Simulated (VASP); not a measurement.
# ZrAg2 (C2/m) in VASP: relaxation of the atoms with PBEsol

Aim: the relaxation of the atoms of ZrAg2 with PBEsol.

All numbers are computed with VASP 6.6.1; they aren't measurements. Logs are shortened: lines on timing, memory, paths and dates and some standing lists are left out, and cuts for length are marked.

## Step 1: The cell of the first run

It takes space group C2/m (No. 12, monoclinic). The conventional cell has a = 9.385 Å, b = 3.512 Å, c = 3.512 Å, α = 90.00°, β = 108.50°, γ = 90.00°. Within 3.8 Å of Zr (site symmetry 2/m) lie 10 Ag at 2.86 to 2.98 Å and 4 Zr at 3.51 Å. Ag (site symmetry m) has 9 Ag at 2.79 to 3.51 Å and 5 Zr at 2.86 to 2.98 Å within 3.7 Å.

## Step 2: Relaxation of the atoms, PBEsol (shear of c along a, cell held: +6.0 %)

INCAR reads:

```
SYSTEM = ZrAg2
PREC     = Accurate       ! precision mode
ENCUT    = 520            ! plane-wave cutoff, eV
EDIFF    = 1E-7           ! SCF threshold, eV
ISMEAR   = 0              ! smearing method
SIGMA    = 0.1            ! smearing width, eV
LREAL    = .False.        ! projectors in reciprocal space
LASPH    = .True.         ! aspherical terms in the spheres
NELM     = 60             ! most SCF steps
ALGO     = Fast           ! electronic algorithm
ISIF     = 2              ! what is computed and relaxed
LWAVE    = .False.        ! write WAVECAR
LCHARG   = .False.        ! write CHGCAR
GGA      = PS             ! functional
IBRION   = 2              ! ionic algorithm
NSW      = 60             ! ionic steps
EDIFFG   = -0.008         ! ionic threshold
KPAR     = 4
```

KPOINTS reads:

```
Automatic mesh
0
Gamma
  10 10 4
  0 0 0
```

POSCAR reads:

```
ZrAg2
1.0
    3.5117110299      0.0000000000      0.0000000000
    0.0000000000      3.5117110299      0.0000000000
    0.5340186679      0.0000000000      8.9003111316
Zr Ag
2 4
Direct
    0.0000000000      0.0000000000      0.0000000000
    0.5000000000      0.5000000000      0.5000000000
    0.5004656151      0.5000000000      0.1722354407
   -0.0004656151      0.0000000000      0.3277645593
    0.0004656151      0.0000000000      0.6722354407
    0.4995343849      0.5000000000      0.8277645593
```

Potentials or basis: VASP PAW PBE potentials, release 64 (Zr_sv, Ag).

Started as:

```console
cat potpaw_PBE.64/Zr_sv/POTCAR potpaw_PBE.64/Ag/POTCAR > POTCAR
mpirun -np 4 vasp_std > vasp.out
```

OUTCAR:

```text
SYSTEM = ZrAg2
   PREC = Accurate
   ENCUT = 520
   EDIFF = 1E-7
   ISMEAR = 0
   LREAL = .False.
   LASPH = .True.
   NELM = 60
   ISIF = 2
   GGA = PS
   IBRION = 2
   NSW = 60
   EDIFFG = -0.008

 ion  position               nearest neighbor table
   1  0.000  0.000  0.000-   3 2.86   6 2.86   3 2.86   6 2.86   5 2.92   4 2.92   3 2.98   3 2.98
                             6 2.98   6 2.98
   2  0.500  0.500  0.500-   4 2.86   5 2.86   4 2.86   5 2.86   3 2.92   6 2.92   5 2.98   5 2.98
                             4 2.98   4 2.98
   3  0.500  0.500  0.172-   4 2.79   4 2.79   1 2.86   1 2.86   4 2.89   4 2.89   2 2.92   1 2.98
                             1 2.98   6 3.07
   4  1.000  0.000  0.328-   3 2.79   3 2.79   2 2.86   2 2.86   3 2.89   3 2.89   1 2.92   2 2.98
                             2 2.98   5 3.07
   5  0.000  0.000  0.672-   6 2.79   6 2.79   2 2.86   2 2.86   6 2.89   6 2.89   1 2.92   2 2.98
                             2 2.98   4 3.07
   6  0.500  0.500  0.828-   5 2.79   5 2.79   1 2.86   1 2.86   5 2.89   5 2.89   2 2.92   1 2.98
                             1 2.98   3 3.07

  LATTYP: Found a simple monoclinic cell.
 ALAT       =     3.5117110299
 B/A-ratio  =     1.0000000000
 C/A-ratio  =     2.5390236335
 COS(beta)  =    -0.0598922907

  Lattice vectors:

 A1 = (   3.5117110299,   0.0000000000,   0.0000000000)
 A2 = (   0.0000000000,  -3.5117110299,   0.0000000000)
 A3 = (  -0.5340186679,   0.0000000000,  -8.9003111316)

Analysis of symmetry for initial positions (statically):
=====================================================================
 Subroutine PRICEL returns following result:

  LATTYP: Found a base centered monoclinic cell.
 ALAT       =     9.3852112412
 B/A-ratio  =     0.3741749588
 C/A-ratio  =     0.3741749588
 COS(beta)  =    -0.3172749430

  Lattice vectors:

 A1 = (  -1.4888461810,   1.7558555149,   4.4501555658)
 A2 = (  -1.4888461810,  -1.7558555149,   4.4501555658)
 A3 = (   3.5117110299,   0.0000000000,  -0.0000000000)

   2 primitive cells build up your supercell.

 Routine SETGRP: Setting up the symmetry group for a
 simple monoclinic supercell.

 Subroutine GETGRP returns: Found  4 space group operations
 (whereof  4 operations were pure point group operations)
 out of a pool of  4 trial point group operations.

The static configuration has the point symmetry C_2h.

Analysis of symmetry for dynamics (positions and initial velocities):
=====================================================================
 Subroutine PRICEL returns following result:

  LATTYP: Found a base centered monoclinic cell.
 ALAT       =     9.3852112412
 B/A-ratio  =     0.3741749588
 C/A-ratio  =     0.3741749588
 COS(beta)  =    -0.3172749430

  Lattice vectors:

 A1 = (  -1.4888461810,   1.7558555149,   4.4501555658)
 A2 = (  -1.4888461810,  -1.7558555149,   4.4501555658)
 A3 = (   3.5117110299,   0.0000000000,  -0.0000000000)

   2 primitive cells build up your supercell.

 Routine SETGRP: Setting up the symmetry group for a
 simple monoclinic supercell.

 Subroutine GETGRP returns: Found  4 space group operations
 (whereof  4 operations were pure point group operations)
 out of a pool of  4 trial point group operations.

The dynamic configuration has the point symmetry C_2h.

 Subroutine INISYM returns: Found  4 space group operations
[... 104 lines left out ...]
   NFREE  =      1    steps in history (QN), initial steepest desc. (CG)
   ISIF   =      2    stress and relaxation
   ISYM   =      2    0-nonsym 1-usesym 2-fastsym
   POTIM  = 0.5000    time-step for ionic-motion
   TEBEG  =    0.0;   TEEND  =   0.0 temperature during run
   PSTRESS=    0.0 pullay stress
   NELECT =      68.0000    total number of electrons
   NUPDOWN=      -1.0000    fix difference up-down
   EMIN   =  10.00;   EMAX   =-10.00  energy-range for DOS
   EFERMI =   0.00;   METHOD = LEGACY
   ISMEAR =     0;   SIGMA  =   0.10  broadening in eV -4-tet -1-fermi 0-gaus
   EFERMI_NEDOS =   21; number of points for ismear=-14 and -15
   IALGO  =     68    algorithm
   IMIX   =      4    mixing-type and parameters
     AMIX     =   0.40;   BMIX     =  1.00
     AMIX_MAG =   1.60;   BMIX_MAG =  1.00
  volume/ion in A,a.u.               =      18.29       123.45
  Fermi-wavevector in a.u.,A,eV,Ry     =   1.395608  2.637317 26.500376  1.947723
  Thomas-Fermi vector in A             =   2.519044
   LORBIT       =      0    0 simple, 1 ext, 2 COOP (PROOUT), +10 PAW based schemes
   GGA     = PS    functional components
   LHFCALC =     F    Hartree Fock is set to
   AEXX    =    0.0000 exact exchange contribution
   IVDW    =     0    specifies the selected vdW correction
   LEPSILON=     F    determine dielectric tensor
   LRPA    =     F    only Hartree local field effects (RPA)
 conjugate gradient relaxation of ions
 non-spin polarized calculation
 RMM-DIIS sequential band-by-band and
 Gauss-broadening in eV      SIGMA  =   0.10
  energy-cutoff  :      520.00
  volume of cell :      109.76
 maximum number of plane-waves:      2995
 NGX is ok and might be reduce to    28
   NGX = 13   NGY = 13   NGZ = 33

--------------------------------------- Ionic step        1  -------------------------------------------

 number of electron      67.9999993 magnetization

 Free energy of the ion-electron system (eV)
  ---------------------------------------------------
  ext. energy  EPLUGINS =         0.00000000
  ---------------------------------------------------
  free energy    TOTEN  =       -31.90459143 eV

  energy without entropy =      -31.88915744  energy(sigma->0) =      -31.89687444

------------------------ aborting loop because EDIFF is reached ----------------------------------------

  FORCE on cell =-STRESS in cart. coord.  units (eV):
  Direction    XX          YY          ZZ          XY          YZ          ZX
  --------------------------------------------------------------------------------------
  -------------------------------------------------------------------------------------
  Total       -0.0877383      0.2890028      0.1229444      0.0000000      0.0000000     -2.5527751
  in kB       -1.2807292      4.2186158      1.7946367      0.0000000      0.0000000    -37.2632216
  external PRESSURE =       1.5775078 kB  Pullay stress =       0.0000000 kB

 VOLUME and BASIS-vectors are now :
 -----------------------------------------------------------------------------
  energy-cutoff  :      520.00
  volume of cell :      109.76
      direct lattice vectors                 reciprocal lattice vectors
     3.511711030  0.000000000  0.000000000     0.284761471  0.000000000 -0.017085688
     0.000000000  3.511711030  0.000000000     0.000000000  0.284761471  0.000000000
     0.534018668  0.000000000  8.900311132     0.000000000  0.000000000  0.112355623

 POSITION                                       TOTAL-FORCE (eV/Angst)
 -----------------------------------------------------------------------------------
      0.00000      0.00000      0.00000         0.000000     -0.000000      0.000000
      2.02286      1.75586      4.45016         0.000000     -0.000000      0.000000
      1.84947      1.75586      1.53295        -0.000398      0.000000      0.012074
      3.68511      0.00000      2.91721         0.000398      0.000000     -0.012074
      0.36062      0.00000      5.98310        -0.000398      0.000000      0.012074
      2.19626      1.75586      7.36736         0.000398     -0.000000     -0.012074
 -----------------------------------------------------------------------------------
    total drift:                                0.000000     -0.000000      0.000000

  FREE ENERGIE OF THE ION-ELECTRON SYSTEM (eV)
  ---------------------------------------------------
  free  energy   TOTEN  =       -31.9045914284 eV

  energy  without entropy=      -31.8891574445  energy(sigma->0) =      -31.89687444

--------------------------------------- Ionic step        2  -------------------------------------------

 number of electron      67.9999994 magnetization

 Free energy of the ion-electron system (eV)
  ---------------------------------------------------
  ext. energy  EPLUGINS =         0.00000000
  ---------------------------------------------------
  free energy    TOTEN  =       -31.90461353 eV

  energy without entropy =      -31.88919246  energy(sigma->0) =      -31.89690299

 E-fermi :   9.5254     XC(G=0): -12.1869

 val. band max:        9.5224345988   @ k =  -0.2000   0.0000   0.2500
 cond. band min:       9.5261607508   @ k =  -0.2000   0.2000   0.2500
 fundamental gap:      0.0037261521
 Fermi energy:         9.5254491400

 k-point     1 :       0.0000    0.0000    0.0000
  band No.  band energies     occupation
      1     -39.8298      2.00000
      2     -39.8290      2.00000
      3     -18.0143      2.00000
      4     -18.0012      2.00000
      5     -17.7352      2.00000
      6     -17.7337      2.00000
[... 1021 lines left out ...]
     39      11.8603      0.00000
     40      11.8603      0.00000

 [... further k-points ...]

------------------------ aborting loop because EDIFF is reached ----------------------------------------

  FORCE on cell =-STRESS in cart. coord.  units (eV):
  Direction    XX          YY          ZZ          XY          YZ          ZX
  --------------------------------------------------------------------------------------
  -------------------------------------------------------------------------------------
  Total       -0.0867743      0.2892448      0.1334239      0.0000000      0.0000000     -2.5527277
  in kB       -1.2666565      4.2221478      1.9476078      0.0000000      0.0000000    -37.2625297
  external PRESSURE =       1.6343664 kB  Pullay stress =       0.0000000 kB

 VOLUME and BASIS-vectors are now :
 -----------------------------------------------------------------------------
  energy-cutoff  :      520.00
  volume of cell :      109.76
      direct lattice vectors                 reciprocal lattice vectors
     3.511711030  0.000000000  0.000000000     0.284761471  0.000000000 -0.017085688
     0.000000000  3.511711030  0.000000000     0.000000000  0.284761471  0.000000000
     0.534018668  0.000000000  8.900311132     0.000000000  0.000000000  0.112355623

 POSITION                                       TOTAL-FORCE (eV/Angst)
 -----------------------------------------------------------------------------------
      0.00000      3.51171      0.00000        -0.000000     -0.000000     -0.000000
      2.02286      1.75586      4.45016        -0.000000     -0.000000     -0.000000
      1.84945      1.75586      1.53353         0.000584      0.000000      0.006303
      3.68513      0.00000      2.91662        -0.000584      0.000000     -0.006303
      0.36060      0.00000      5.98369         0.000584     -0.000000      0.006303
      2.19628      1.75586      7.36678        -0.000584     -0.000000     -0.006303
 -----------------------------------------------------------------------------------
    total drift:                                0.000000      0.000000      0.000000

  FREE ENERGIE OF THE ION-ELECTRON SYSTEM (eV)
  ---------------------------------------------------
  free  energy   TOTEN  =       -31.9046135274 eV

  energy  without entropy=      -31.8891924562  energy(sigma->0) =      -31.89690299

 reached required accuracy - stopping structural energy minimisation
```

Wall time 5.3 min (4 MPI ranks of Intel Xeon 6975P-C (Granite Rapids), shared host); peak memory 0.56 GiB.

Results:

* Free energy: -31.9046 eV
* Energy gained by relaxing: 0.0 meV/atom
* Ionic steps: 2
* Pressure after relaxing: 0.2 GPa
* Largest force after relaxing: 0.006 eV/Å
* Band gap on the k mesh: zero (bands 34 and 35 overlap by 0.16 eV)

Forces on the atoms (eV/Å):
```
Zr   0.000  0.000  0.000
Zr   0.000  0.000  0.000
Ag   0.001  0.000  0.006
Ag  -0.001  0.000 -0.006
Ag   0.001  0.000  0.006
Ag  -0.001  0.000 -0.006
```

Final structure:
```xyz
6
Lattice="3.5117 0.0000 0.0000 0.0000 3.5117 0.0000 0.5340 0.0000 8.9003" Properties=species:S:1:pos:R:3 pbc="T T T"
Zr    0.0000    3.5117    0.0000
Zr    2.0229    1.7559    4.4502
Ag    1.8494    1.7559    1.5335
Ag    3.6851    0.0000    2.9166
Ag    0.3606    0.0000    5.9837
Ag    2.1963    1.7559    7.3668
```

Levels at points of the mesh, in eV from the Fermi level:
| k point | band 30 | band 31 | band 32 | band 33 | band 34 | band 35 | band 36 | band 37 | band 38 | band 39 |
| --- | --- | --- | --- | --- | --- | --- | --- | --- | --- | --- |
| (0.00, 0.00, 0.00) | -4.19 | -3.84 | -1.83 | -0.27 | -0.24 | 0.70 | 0.76 | 1.89 | 2.04 | 2.06 |
| (0.50, 0.00, 0.00) | -3.35 | -2.37 | -2.37 | -0.90 | -0.90 | 0.08 | 0.08 | 1.25 | 1.25 | 1.43 |
| (0.00, 0.50, 0.00) | -3.36 | -2.36 | -2.36 | -0.92 | -0.92 | 0.11 | 0.11 | 1.16 | 1.16 | 1.45 |
| (0.50, 0.50, 0.00) | -2.74 | -2.15 | -2.15 | -0.64 | -0.64 | 0.73 | 0.73 | 1.14 | 1.14 | 2.60 |
| (0.00, 0.00, 0.50) | -4.29 | -2.71 | -2.71 | -0.25 | -0.25 | 1.22 | 1.22 | 1.24 | 1.24 | 2.23 |
| (0.50, 0.00, 0.50) | -3.37 | -2.49 | -2.23 | -0.48 | -0.24 | 0.08 | 0.42 | 0.79 | 0.89 | 1.32 |
| (0.00, 0.50, 0.50) | -3.51 | -2.38 | -2.38 | -0.37 | -0.37 | 0.47 | 0.47 | 0.60 | 0.60 | 1.42 |
| (0.50, 0.50, 0.50) | -2.71 | -1.63 | -1.63 | -1.62 | -1.62 | 0.71 | 0.71 | 2.44 | 2.44 | 2.52 |

Caveat: the cell differs from its parent crystal (shear of c along a, cell held: +6.0 %); the PAW data sets were made with another functional, which shifts forces and pressure a little.
